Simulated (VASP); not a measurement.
# ZnS: optical spectrum of independent particles

ZnS, P6_3mc (no. 186), 4 atoms in the cell. PBEsol, independent-particle dielectric function; PAW potentials Zn_GW, S_GW (PBE set).

## Input

INCAR.step1:
```
PREC     = Accurate       # precision mode
ENCUT    = 360            # plane-wave cutoff, eV
ISMEAR   = 0              # smearing method
SIGMA    = 0.02           # smearing width, eV
EDIFF    = 1E-7           # SCF threshold, eV
LASPH    = T              # aspherical terms in the spheres
KPAR     = 4            
LWAVE    = F              # write WAVECAR
LCHARG   = T              # write CHGCAR
GGA      = PS             # functional
```

INCAR.step2:
```
PREC     = Accurate       # precision mode
ENCUT    = 360            # plane-wave cutoff, eV
ISMEAR   = 0              # smearing method
SIGMA    = 0.05           # smearing width, eV
EDIFF    = 1E-6           # SCF threshold, eV
LASPH    = T              # aspherical terms in the spheres
KPAR     = 4            
LWAVE    = F              # write WAVECAR
LCHARG   = F              # write CHGCAR
ICHARG   = 11             # starting density
LOPTICS  = T              # frequency-dependent dielectric function
NBANDS   = 98             # bands
NEDOS    = 4000           # points of the DOS
CSHIFT   = 0.1          
ALGO     = Normal         # electronic algorithm
GGA      = PS             # functional
```

KPOINTS.step1:
```
k-points
0
Gamma
  8 8 5
```

KPOINTS.step2:
```
Automatic mesh
0
Gamma
  21 21 11
  0 0 0
```

POSCAR:
```
ZnS
1.0
    3.8110000000      0.0000000000      0.0000000000
   -1.9055000000      3.3004228138      0.0000000000
    0.0000000000      0.0000000000      6.2340000000
Zn S
2 2
Direct
    0.6666666667      0.3333333333      0.5000000000
    0.3333333333      0.6666666667      0.0000000000
    0.6666666667      0.3333333333      0.8850000000
    0.3333333333      0.6666666667      0.3850000000
```

Commands (each step's output is kept before the next begins):
```
cat potpaw_PBE.64/Zn_GW/POTCAR potpaw_PBE.64/S_GW/POTCAR > POTCAR
cp INCAR.step1 INCAR
cp KPOINTS.step1 KPOINTS
mpirun -np 4 vasp_std > vasp.out
cp INCAR.step2 INCAR
cp KPOINTS.step2 KPOINTS
mpirun -np 4 vasp_std > vasp.out
```

## Result

- ε at zero frequency, electronic: 6.42
- Mean energy of the absorption, weighted by Im ε (eV): 6.80
- Refractive index at 633 nm: 2.72
- Refractive index at 1064 nm: 2.59
- Direct gap on the mesh (eV): 2.11

Dielectric function, mean of the diagonal:

| Energy (eV) | Real part | Imaginary part |
|---|---|---|
| 0.5 | 6.46 | 0.02 |
| 1.0 | 6.61 | 0.04 |
| 1.5 | 6.90 | 0.08 |
| 2.0 | 7.46 | 0.21 |
| 2.5 | 7.91 | 0.93 |
| 3.0 | 8.19 | 1.18 |
| 3.5 | 9.19 | 1.59 |
| 4.0 | 10.24 | 3.56 |
| 4.5 | 11.19 | 6.26 |
| 5.0 | 9.16 | 9.23 |
| 5.5 | 5.02 | 10.23 |
| 6.0 | 2.22 | 8.54 |
| 6.5 | 3.05 | 10.56 |
| 7.0 | -1.13 | 9.93 |
| 7.5 | -2.02 | 6.95 |
| 8.0 | -1.64 | 5.97 |
| 8.5 | -2.61 | 5.60 |
| 9.0 | -2.45 | 3.66 |
| 9.5 | -1.71 | 3.26 |
| 10.0 | -1.61 | 3.27 |
| 10.5 | -2.07 | 2.70 |
| 11.0 | -1.84 | 1.85 |
| 11.5 | -1.39 | 1.57 |
| 12.0 | -1.27 | 1.45 |

The mean energy covers the spectrum up to 12 eV.

Limits: The pull between electron and hole is left out; the onset follows the functional's gap, which semilocal functionals usually make too small; ε and the spectrum are means over the tensor's diagonal, which can differ by direction here; spectra are compared up to 12 eV.

VASP 6.6.1 took 128 s on 4 cores (Intel Xeon Platinum 8488C (Sapphire Rapids)), a shared host.
